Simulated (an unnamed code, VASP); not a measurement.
# Ta2O5: VASP beside the unnamed code

Aim: how closely do two programs agree when they are given the same cell, functional and k mesh? The cell is taken from a series of runs on this material, whose earlier steps may have relaxed, scaled, displaced or heated it; both programs get it as it stands.

Program: the unnamed code. Level of theory: plane waves, with VASP 6.6.1 beside it; LDA and PBE. Results are calculated unless marked as measured.

## Step 1: Starting point

The structure is orthorhombic, space group Pmmm (No. 47). The conventional cell has a = 3.677 Å, b = 3.897 Å, c = 6.217 Å, α = 90.00°, β = 90.00°, γ = 90.00°. Nearest to Ta lie 6 O at 1.95 to 2.15 Å. Nearest to Ta lie 6 O at 1.84 to 2.00 Å. Nearest to O lie 3 Ta at 2.00 to 2.15 Å. Nearest to O lie 2 Ta at 1.95 Å. O has 2 Ta at 1.84 Å nearest. Nearest to O lie 2 Ta at 1.95 Å. Farther neighbours and most contacts between anions are not listed.

## Step 2: VASP: single point, LDA

A single point takes one fixed geometry, so differences don't come from the geometry; what else differs is listed under the comparison.

Lines of VASP's logs that name or quote its potential files are left out.

INCAR reads:

```
SYSTEM = Ta2O5
PREC = Accurate
ENCUT = 520
EDIFF = 1E-06
NELM = 120
ISMEAR = 0
SIGMA = 0.01
LREAL = .FALSE.
ALGO = Normal
GGA = PW92
NBANDS = 33
LASPH = .TRUE.
LORBIT = 11
LWAVE = .FALSE.
LCHARG = .FALSE.
ISIF = 2
GGA_COMPAT = .FALSE.
EFERMI = MIDGAP
KPAR = 2
```

POSCAR reads:

```
Ta2O5
1.0
    3.6770000000      0.0000000000      0.0000000000
    0.0000000000      3.8970000000      0.0000000000
    0.0000000000      0.0000000000      6.2170000000
Ta O
2 5
Direct
    0.5000000000      0.0000000000      0.5000000000
    0.0000000000      0.0000000000      0.0000000000
    0.0000000000      0.0000000000      0.3219194705
    0.0000000000      0.0000000000      0.6780805295
    0.5000000000      0.5000000000      0.5000000000
    0.5000000000      0.0000000000      0.0000000000
    0.0000000000      0.5000000000      0.0000000000
```

KPOINTS reads:

```
Automatic mesh
0
Gamma
6 6 4
0 0 0
```

PAW data sets: Ta_pv and O (LDA family, release 64).

Launch:

```sh
mpirun -np 2 vasp_std
```

Numbers of over 12 decimals in the logs are rounded to 6 here.

The log of the run:

```text
[banner, memory and clock lines left out]
running    2 mpi-ranks, on    1 nodes
 distrk:  each k-point on    1 cores,    2 groups
 distr:  one band on    1 cores,    1 groups

 POSCAR found type information on POSCAR TaO
 POSCAR found :  2 types and       7 ions
|                                                                             |
|               ----> ADVICE to this user running VASP <----                  |
|                                                                             |
|     You enforced a specific xc type in the INCAR file but a different       |
|     [... a line on the potential file left out ...]
|     I HOPE YOU KNOW WHAT YOU ARE DOING!                                     |
|                                                                             |

 LDA part: xc-table for (Slater(with rela. corr.)+PW92), standard interpolation
 POSCAR, INCAR and KPOINTS ok, starting setup
 FFT: planning ... GRIDC
 FFT: planning ... GRID_SOFT
 FFT: planning ... GRID
 WAVECAR not read
 entering main loop
       N       E                     dE             d eps       ncg     rms          rms(c)
DAV:   1     0.459301548781E+03    0.45930E+03   -0.29428E+04  3168   0.158E+03
DAV:   2    -0.578554368525E+02   -0.51716E+03   -0.50414E+03  3970   0.433E+02
DAV:   3    -0.875074233884E+02   -0.29652E+02   -0.29538E+02  3886   0.108E+02
DAV:   4    -0.878667137438E+02   -0.35929E+00   -0.35890E+00  3757   0.131E+01
DAV:   5    -0.878721899853E+02   -0.54762E-02   -0.54734E-02  3841   0.154E+00    0.493E+01
DAV:   6    -0.727480667003E+02    0.15124E+02   -0.75095E+01  3631   0.533E+01    0.191E+01
DAV:   7    -0.721236275728E+02    0.62444E+00   -0.47921E+00  3719   0.133E+01    0.119E+01
DAV:   8    -0.719310045651E+02    0.19262E+00   -0.75950E-01  3855   0.626E+00    0.171E+00
DAV:   9    -0.718949810056E+02    0.36024E-01   -0.13864E-01  3797   0.232E+00    0.619E-01
DAV:  10    -0.718920788191E+02    0.29022E-02   -0.17782E-02  3634   0.739E-01    0.327E-01
DAV:  11    -0.718912888600E+02    0.78996E-03   -0.32540E-03  3715   0.397E-01    0.153E-01
DAV:  12    -0.718912492885E+02    0.39571E-04   -0.33898E-04  3774   0.122E-01    0.423E-02
DAV:  13    -0.718912354531E+02    0.13835E-04   -0.50652E-05  3825   0.559E-02    0.242E-02
DAV:  14    -0.718912350636E+02    0.38952E-06   -0.10002E-05  4097   0.211E-02    0.514E-03
DAV:  15    -0.718912349435E+02    0.12002E-06   -0.16538E-06  2674   0.943E-03
   1 F= -.71891235E+02 E0= -.71891235E+02  d E =-.190230E-35
```

From OUTCAR (step 2):

```text
ion  position               nearest neighbor table
   1  0.500  0.000  0.500-   5 1.95   5 1.95   3 2.15   4 2.15   3 2.15   4 2.15
   2  0.000  0.000  0.000-   6 1.84   6 1.84   7 1.95   7 1.95   3 2.00   4 2.00
   3  0.000  0.000  0.322-   2 2.00   1 2.15   1 2.15
   4  0.000  0.000  0.678-   2 2.00   1 2.15   1 2.15
   5  0.500  0.500  0.500-   1 1.95   1 1.95
   6  0.500  0.000  0.000-   2 1.84   2 1.84
   7  0.000  0.500  0.000-   2 1.95   2 1.95

  LATTYP: Found a simple orthorhombic cell.
 ALAT       =     3.6770000000
 B/A-ratio  =     1.0598313843
 C/A-ratio  =     1.6907805276

 Subroutine GETGRP returns: Found  8 space group operations
 (whereof  8 operations were pure point group operations)

The static configuration has the point symmetry D_2h.

 Found     48 irreducible k-points:

   k-points           NKPTS =     48   k-points in BZ     NKDIM =     48   number of bands    NBANDS=     33

   dimension x,y,z NGX =    28 NGY =   30 NGZ =   48
   dimension x,y,z NGXF=    56 NGYF=   60 NGZF=   96

   ENCUT  =  520.0 eV  38.22 Ry    6.18 a.u.   6.84  7.25 11.56*2*pi/ulx,y,z

   NELECT =      52.0000    total number of electrons

 k-points in reciprocal lattice and weights: Automatic mesh
   0.00000000  0.00000000  0.00000000       0.007
   0.16666667  0.00000000  0.00000000       0.014
   0.33333333  0.00000000  0.00000000       0.014
   0.50000000  0.00000000  0.00000000       0.007
   0.00000000  0.16666667  0.00000000       0.014
   0.16666667  0.16666667  0.00000000       0.028
   0.33333333  0.16666667  0.00000000       0.028
   0.50000000  0.16666667  0.00000000       0.014
   0.00000000  0.33333333  0.00000000       0.014
[...]
0.33333333  0.50000000  0.50000000       0.014
   0.50000000  0.50000000  0.50000000       0.007

 average (electrostatic) potential at core
       1 -43.0673       2 -40.4375       3 -73.7461       4 -73.7461       5 -73.9741
       6 -73.4743       7 -72.0966

 E-fermi :   2.4271

 k-point     1 :       0.0000    0.0000    0.0000
  band No.  band energies     occupation
    ...
     22       0.3984      2.00000
     23       0.8001      2.00000
     24       1.4737      2.00000
     25       1.4787      2.00000
     26       1.6686      2.00000
     27       2.6142      0.00000
     28       3.0755      0.00000
     29       3.4770      0.00000
     30       4.3665      0.00000
     31       4.5401      0.00000
    ...

 k-point     2 :       0.1667    0.0000    0.0000
  band No.  band energies     occupation
    ...
     22      -0.1950      2.00000
     23       0.5242      2.00000
     24       1.2781      2.00000
     25       1.3090      2.00000
     26       1.4274      2.00000
     27       2.9107      0.00000
     28       3.2666      0.00000
     29       3.5916      0.00000
     30       5.3659      0.00000
     31       5.5851      0.00000
    ...

 k-point     3 :       0.3333    0.0000    0.0000
  band No.  band energies     occupation
    ...
     22      -0.5195      2.00000
     23       0.2470      2.00000
     24       0.9051      2.00000
     25       1.1243      2.00000
     26       1.3247      2.00000
     27       2.7888      0.00000
     28       2.8059      0.00000
     29       4.4175      0.00000
     30       5.8174      0.00000
     31       6.3173      0.00000
    ...

  Total       -0.6260771     -5.7863812      3.8916777      0.0000000      0.0000000      0.0000000
  in kB      -11.2598733   -104.0669250     69.9910553      0.0000000      0.0000000      0.0000000
  external PRESSURE =     -15.1119143 kB  Pullay stress =       0.0000000 kB

  energy-cutoff  :      520.00
  volume of cell :       89.09
      direct lattice vectors                 reciprocal lattice vectors
     3.677000000  0.000000000  0.000000000     0.271960838  0.000000000  0.000000000
     0.000000000  3.897000000  0.000000000     0.000000000  0.256607647  0.000000000
     0.000000000  0.000000000  6.217000000     0.000000000  0.000000000  0.160849284

 POSITION                                       TOTAL-FORCE (eV/Angst)
 -----------------------------------------------------------------------------------
      1.83850      0.00000      3.10850         0.000000      0.000000      0.000000
      0.00000      0.00000      0.00000         0.000000      0.000000      0.000000
      0.00000      0.00000      2.00137         0.000000      0.000000      0.036211
      0.00000      0.00000      4.21563         0.000000      0.000000     -0.036211
      1.83850      1.94850      3.10850         0.000000      0.000000      0.000000
      1.83850      0.00000      0.00000         0.000000      0.000000      0.000000
      0.00000      1.94850      0.00000         0.000000      0.000000      0.000000
 -----------------------------------------------------------------------------------
    total drift:                                0.000000      0.000000      0.000000

  FREE ENERGIE OF THE ION-ELECTRON SYSTEM (eV)
  ---------------------------------------------------
  free  energy   TOTEN  =       -71.8912349435 eV

  energy  without entropy=      -71.8912349435  energy(sigma->0) =      -71.89123494

 total charge
# of ion       s       p       d       tot
------------------------------------------
    1        0.300   6.268   1.923   8.491
    2        0.394   6.459   2.248   9.101
    3        1.552   3.494   0.000   5.046
    4        1.552   3.494   0.000   5.046
    5        1.562   3.465   0.000   5.027
    6        1.579   3.588   0.000   5.167
    7        1.559   3.500   0.000   5.059
--------------------------------------------------
tot          8.497  30.269   4.170  42.936

[... 3 further parts left out ...]
```

The run ends at a pressure of -1.51 GPa, with forces up to 0.036 eV/Å.

## Step 3: unnamed code: single point, LDA

The unnamed code runs on its default PAW (the set named soft_2) files.

The same cell, functional (in two slightly different forms) and mesh now go to the unnamed code, which takes its cutoff from its data sets.

input.yaml reads:

```yaml
crystal:
  lattice:
    - [3.677, 0.0, 0.0]
    - [0.0, 3.897, 0.0]
    - [0.0, 0.0, 6.217]
  atoms:
    - { symbol: Ta, position: [0.5, 0.0, 0.5] }
    - { symbol: Ta, position: [0.0, 0.0, 0.0] }
    - { symbol: O, position: [0.0, 0.0, 0.3219194705] }
    - { symbol: O, position: [0.0, 0.0, 0.6780805295] }
    - { symbol: O, position: [0.5, 0.5, 0.5] }
    - { symbol: O, position: [0.5, 0.0, 0.0] }
    - { symbol: O, position: [0.0, 0.5, 0.0] }
kpoints:
  mp_grid: { grid: [6, 6, 4] }
hamiltonian:
  xc: lda
scf:
  occupations: { method: fixed }
  n_extra_bands: 61
output:
  optics: { e_range: [0, 25], de: 0.1, sigma: 0.2 }
```

Launch:

```sh
dft run input.yaml --threads 3 --pin off --max-ram 92160MiB --backend cuda --devices 1 --max-vram 13GiB --events-out ev --progress --plain --runs-dir out
```

The log of the run:

```text
scf.n_extra_bands = 61 over 28 filled bands (N_el = 56.0): the run solves 89 bands
GPUs: using 1 of 1 available (devices: 1).
Engine: dft, x86_64-unknown-linux-gnu
Pseudopotentials: kind: paw
Pseudopotential: Ta, paw, valence charge 13, recommended cutoff 420 eV (normal), Ta.paw
Pseudopotential: O, paw, valence charge 6, recommended cutoff 420 eV (normal), O.paw
Functional definition: SPW92
  exchange = slater_x
  correlation = pw_c
device memory: the entry about to start is reckoned to put 3.6 GiB on a device that reports 37.7 GiB free (of which the cap on the GPU budget leaves the run 13.0 GiB)
GPU FFT provider: cuFFT
GPU libraries: cuBLAS 13.8.2, cuFFT 12.4.0, cuSOLVER 12.3.4
Crystal: 7 atoms, lattice volume = 89.085 Å³
Basis set: ecut = 420 eV, 1749 PW (Γ)
Bands: 89, of which v1, the nominal top of the filled ones, is band 28 counted from 1 (27 counted from 0)
Symmetry: 8 space group operations
Space group: Pmmm (ITA 47), of the structure as read, at distance tolerance 4.5e-5 Å
k-points: 48 of 144
Non-local potential: Ta, projectors of the file, l = 0: 3, l = 1: 2, l = 2: 2, l = 3: 1
Non-local potential: O, projectors of the file, l = 0: 2, l = 1: 2, l = 2: 1
PAW form: soft (Blöchl's): semilocal exchange-correlation on the pseudo side does not see the compensation charge
PAW frozen core: Ta, regenerated for the run's functional, and the local potential with it (the file was generated under x = pbe(κ = 0.804, μ = 0.219515), c = pbe(β = 0.066725))
PAW frozen core: O, regenerated for the run's functional, and the local potential with it (the file was generated under x = pbe(κ = 0.804, μ = 0.219515), c = pbe(β = 0.066725))
PAW one-centre angular grid: Ta, 590 points (default); XC on 64 Gauss nodes
PAW one-centre angular grid: O, 110 points (default); XC on 64 Gauss nodes
Initial density: superposition of atomic densities (neutral atoms: chi_scale 0, normalization atom), corrected by the library's trained network
Initial wavefunctions: pseudopotential atomic-orbital guess
GPU buffer pool allocated for 30375 grid points (all kernels)
GPU transforms: local potential and band sums: pruned to the plane-wave sphere, on 25×27×45
Functional: x = slater, c = lda
SCF iter   1: F=—  HF=-22146.647684 eV  |F-HF|=—  |Δ(HF+E_count)|=         —  Δρ=1.80e-2  dr2=2.48e-1  ethr=1.77e-3  ⟨swp⟩=4.0  Hψ=14843  notcnv=0  defer=2758
preconditioner: auto → Resta (q_TF=auto, 2.525 Å⁻¹)  ε∞=1.7  [insulator: Δε(μ)=0.160 eV  Ē_g=29.283 eV  n_scr=20 (ndim 8)  ℏωp=24.9 eV  f_vac=0.093  ε∞_Penn≈1.7]
SCF iter   2: F=—  HF=-22146.609804 eV  |F-HF|=—  |Δ(HF+E_count)|=   3.79e-2  Δρ=1.06e-2  dr2=8.91e-2  ethr=4.44e-4  ⟨swp⟩=1.9  Hψ=5030  notcnv=0  defer=2823
SCF iter   3: F=—  HF=-22146.589997 eV  |F-HF|=—  |Δ(HF+E_count)|=   1.98e-2  Δρ=3.10e-3  dr2=5.48e-3  ethr=1.59e-4  ⟨swp⟩=2.0  Hψ=2615  notcnv=0  defer=2827
SCF iter   4: F=—  HF=-22146.588937 eV  |F-HF|=—  |Δ(HF+E_count)|=   1.06e-3  Δρ=1.38e-3  dr2=1.43e-3  ethr=9.79e-6  ⟨swp⟩=2.0  Hψ=2612  notcnv=0  defer=2832
SCF iter   5: F=—  HF=-22146.588696 eV  |F-HF|=—  |Δ(HF+E_count)|=   2.41e-4  Δρ=3.55e-4  dr2=8.15e-5  ethr=2.55e-6  ⟨swp⟩=2.0  Hψ=2607  notcnv=0  defer=2819
SCF iter   6: F=—  HF=-22146.588435 eV  |F-HF|=—  |Δ(HF+E_count)|=   2.61e-4  Δρ=1.20e-4  dr2=7.46e-6  ethr=1.46e-7  ⟨swp⟩=2.1  Hψ=2399  notcnv=0  defer=2627
SCF iter   7: F=—  HF=-22146.588644 eV  |F-HF|=—  |Δ(HF+E_count)|=   2.09e-4  Δρ=7.02e-5  dr2=3.57e-6  ethr=1.33e-8  ⟨swp⟩=2.0  Hψ=3045  notcnv=0  defer=2627
SCF iter   8: F=—  HF=-22146.588643 eV  |F-HF|=—  |Δ(HF+E_count)|=   4.75e-7  Δρ=1.65e-5  dr2=1.64e-7  ethr=6.38e-9  ⟨swp⟩=2.0  Hψ=2523  notcnv=0  defer=2627
SCF iter   9: F=—  HF=-22146.588643 eV  |F-HF|=—  |Δ(HF+E_count)|=   6.03e-8  Δρ=4.98e-6  dr2=1.88e-8  ethr=2.94e-10  ⟨swp⟩=2.4  Hψ=2676  notcnv=0  defer=2627
SCF iter  10: F=—  HF=-22146.588643 eV  |F-HF|=—  |Δ(HF+E_count)|=   2.12e-9  Δρ=3.80e-6  dr2=1.17e-8  ethr=3.36e-11  ⟨swp⟩=2.0  Hψ=2584  notcnv=0  defer=2627
SCF iter  11: F=—  HF=-22146.588643 eV  |F-HF|=—  |Δ(HF+E_count)|=   2.15e-9  Δρ=1.18e-6  dr2=8.60e-10  ethr=2.08e-11  ⟨swp⟩=2.0  Hψ=2419  notcnv=0  defer=2627
SCF iter  12: F=—  HF=-22146.588643 eV  |F-HF|=—  |Δ(HF+E_count)|=  3.64e-11  Δρ=4.66e-7  dr2=9.06e-11  ethr=1.54e-12  ⟨swp⟩=2.0  Hψ=2419  notcnv=0  defer=2627
SCF iter  13: F=-22146.588643 eV  HF=-22146.588643 eV  |F-HF|=3.64e-12  |Δ(HF+E_count)|=  4.73e-11  Δρ=9.63e-8  dr2=4.68e-12  ethr=1.00e-12  ⟨swp⟩=11.9  Hψ=32063  notcnv=0
SCF 1 converged in 13 iterations: F = -22146.588643 eV  dr2 = 4.68e-12
  greatest PAW one-centre occupation: 1.000 electrons in one spin orbital (limit 2), on the Ta atom at site 1 (counted from 0), in its partial waves of l = 0
device memory: the entry about to start is reckoned to put 0.1 GiB on a device that reports 37.6 GiB free (of which the cap on the GPU budget leaves the run 13.0 GiB)
Optics k sum: 0 of 48 k-points
Optics k sum: 3 of 48 k-points
[...]
Optics k sum: 48 of 48 k-points
device memory: the entry about to start is reckoned to put 0.1 GiB on a device that reports 37.7 GiB free (of which the cap on the GPU budget leaves the run 13.0 GiB)
SCF converged after 13 iterations
Free energy (F): -22146.588643 eV
Harris-Foulkes:  -22146.588643 eV  (|F-HF|=3.64e-12)
Internal energy: -22146.588643 eV  (E = F + TS)
E sigma→0 (E₀):  -22146.588643 eV
Fermi energy:    8.804503 eV
--- Per-component energies (eV) ---
  E_band       = -493.105409
  E_kinetic    = 1595.193948
  E_local      = -3745.574207  (includes V_loc(G=0)·N_el)
  E_nonlocal   = 289.377606
  E_hartree    = 1328.291878
  E_xc         = -791.373093
  E_vxc        = -868.018668  (∫ρ·V_xc dr)
  E_paw        = -17034.072304  (= ΣΔE_a)
  E_vpaw       = -420.680701  (= ΣTr[D̂ρ^β])
  E_aug_tail   = 0.012844  (compensation charges beyond the density's cutoff)
  E_ewald      = -3789.447729
  E_core_change = 1.002413  (= ΣΔE_core)
  E_smearing   = -0.000000  (= −TS)
  E_closure    = -0.000000  (closes the sum)
  Σ components = -22146.588643   (vs F -22146.588643, Δ=0.00e0)
--- Band table (eV; the first three rows and the last of 48) ---
  k-point 0: bands = [... 24 lower, 7.2795, 7.9548, 7.9568, 8.1488, 9.1256, 9.5724, 9.9891, 10.8943, ... 57 higher]
  k-point 1: bands = [... 24 lower, 6.8011, 7.6138, 7.9433, 8.1467, 9.5818, 9.5827, 10.1337, 11.0458, ... 57 higher]
  k-point 2: bands = [... 24 lower, 6.7491, 7.5011, 7.9310, 8.1442, 9.5913, 10.0402, 10.3040, 11.0305, ... 57 higher]
  k-point 47: bands = [... 24 lower, 5.6129, 6.3315, 7.9131, 8.8045, 9.6734, 12.0940, 12.1993, 13.0242, ... 57 higher]
```

Wall time 86 s (1 × NVIDIA H100 80GB HBM3 (shared by up to 6 runs) with 3 threads of AMD EPYC 7R13 (Zen 3), shared host); peak memory 2 GiB.

The column dr2 measures how far the density is from self-consistency, as an energy; F and HF (Harris–Foulkes) agree once it is small.

## Step 4: Comparison

Known differences besides the potentials themselves: fixed occupations in the unnamed code, narrow Gaussian smearing in VASP; the data sets hold 56 valence electrons in the unnamed code (on its default PAW (the set named soft_2) files) and 52 in VASP; the cutoff is 420 eV in the unnamed code and 520 eV in VASP; VASP's log shows a relativistic correction to its local exchange, the unnamed code's none. Total energies have different zeros and are not compared.

The two programs side by side:

| quantity | unnamed code | VASP | difference |
| --- | --- | --- | --- |
| gap on the k mesh (eV) | 0.222 | 0.171 | +0.051 |

A gap on the mesh is an upper bound, since the band edges may lie between its points; neither run holds spin-orbit coupling, which can move the band edges of a compound of Ta.

(Part 1 of 2 ends here.)

[Lines on the potential files, build, host, timing and source positions are cut from VASP's logs without a mark.]

[Logs are printed without paths, hosts, clocks, repeated set-up lines and the standing remarks that a program may print on its own settings, such as how far it seeks lower states.]

[Hosts, paths, dates, database ids (printed as entryN), source tags and the programs' standing remarks are cut or masked in the printed files.]

[VASP runs that did not converge can be left out without a line of their own.]
